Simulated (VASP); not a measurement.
A run of VASP 6.6.1 is set up as follows.

File INCAR:

```
SYSTEM = Ge8Rh7
  PREC = Accurate
  ENCUT = 520
  EDIFF = 1E-6
  ISMEAR = 0
  SIGMA = 0.1
  LREAL = Auto
  LASPH = .TRUE.
  NELM = 100
  ALGO = Fast
  ISIF = 2
  LWAVE = .FALSE.
  LCHARG = .FALSE.
  GGA = PE
  NBANDS = 122
```

Contents of KPOINTS:

```
regular mesh
0
G
  2 3 2
  0 0 0
```

POSCAR

```
Ge8Rh7
1.0
    6.4902524500      0.0000000000      0.0000000000
    0.0000000000      5.7090183600      0.0000000000
    0.0000000000      0.0000000000      6.5102841000
Rh Ge
7 8
Direct
    0.1985452815     -0.0005582396      0.1249656678
    0.8012480316      0.9948645532      0.3773598759
    0.6987256713      0.4987207643      0.3808013540
    0.2963159006      0.5013998589      0.1249771880
    0.8011757694      0.9948622761      0.8725302787
    0.6986700494      0.4987132324      0.8690871110
    0.2981802349      0.5059671940      0.6249616664
    0.5667890469      0.1955493799      0.1249627493
    0.4290250682      0.8099881115      0.3831935691
    0.0697479803      0.2974034927      0.3842603428
    0.9334868014      0.6826727038      0.1249226589
    0.5625805819      0.1936473016      0.6249046797
    0.4289577365      0.8100250706      0.8667617132
    0.0697073039      0.2974068207      0.8657118358
    0.9529117777      0.7061529226      0.6249533719
```

Potentials or basis: VASP PAW PBE potentials, release 64 (Rh_pv, Ge_d).

Launch:

```console
$ cat potpaw_PBE.64/Rh_pv/POTCAR potpaw_PBE.64/Ge_d/POTCAR > POTCAR
$ mpirun -np 1 vasp_std > vasp.out
```

Task: Estimate the largest force.

Result: 0.017 eV/Å.

Task: Estimate the pressure.

Result: 0.9 GPa.

Forces in eV/Å, atoms in the order of the input:
```
Rh  -0.006  0.001  0.000
Rh   0.004 -0.005  0.005
Rh  -0.008  0.003  0.001
Rh   0.012  0.004  0.000
Rh   0.006 -0.004 -0.005
Rh  -0.007  0.003 -0.001
Rh   0.016 -0.002  0.001
Ge  -0.001 -0.006  0.000
Ge  -0.005  0.012  0.000
Ge  -0.001 -0.004  0.008
Ge   0.006 -0.002  0.001
Ge  -0.015 -0.007  0.002
Ge  -0.003  0.010 -0.002
Ge   0.000 -0.003 -0.009
Ge   0.003  0.000  0.000
```

Caveat: the k mesh is coarse (spacing up to 0.48 Å⁻¹), so the values aren't converged.

Time and hardware: the PBE single point behind this (15 atoms in its input) took 6.5 min of wall time on one MPI rank of Intel Xeon Platinum 8488C (Sapphire Rapids). The host was shared with other jobs.
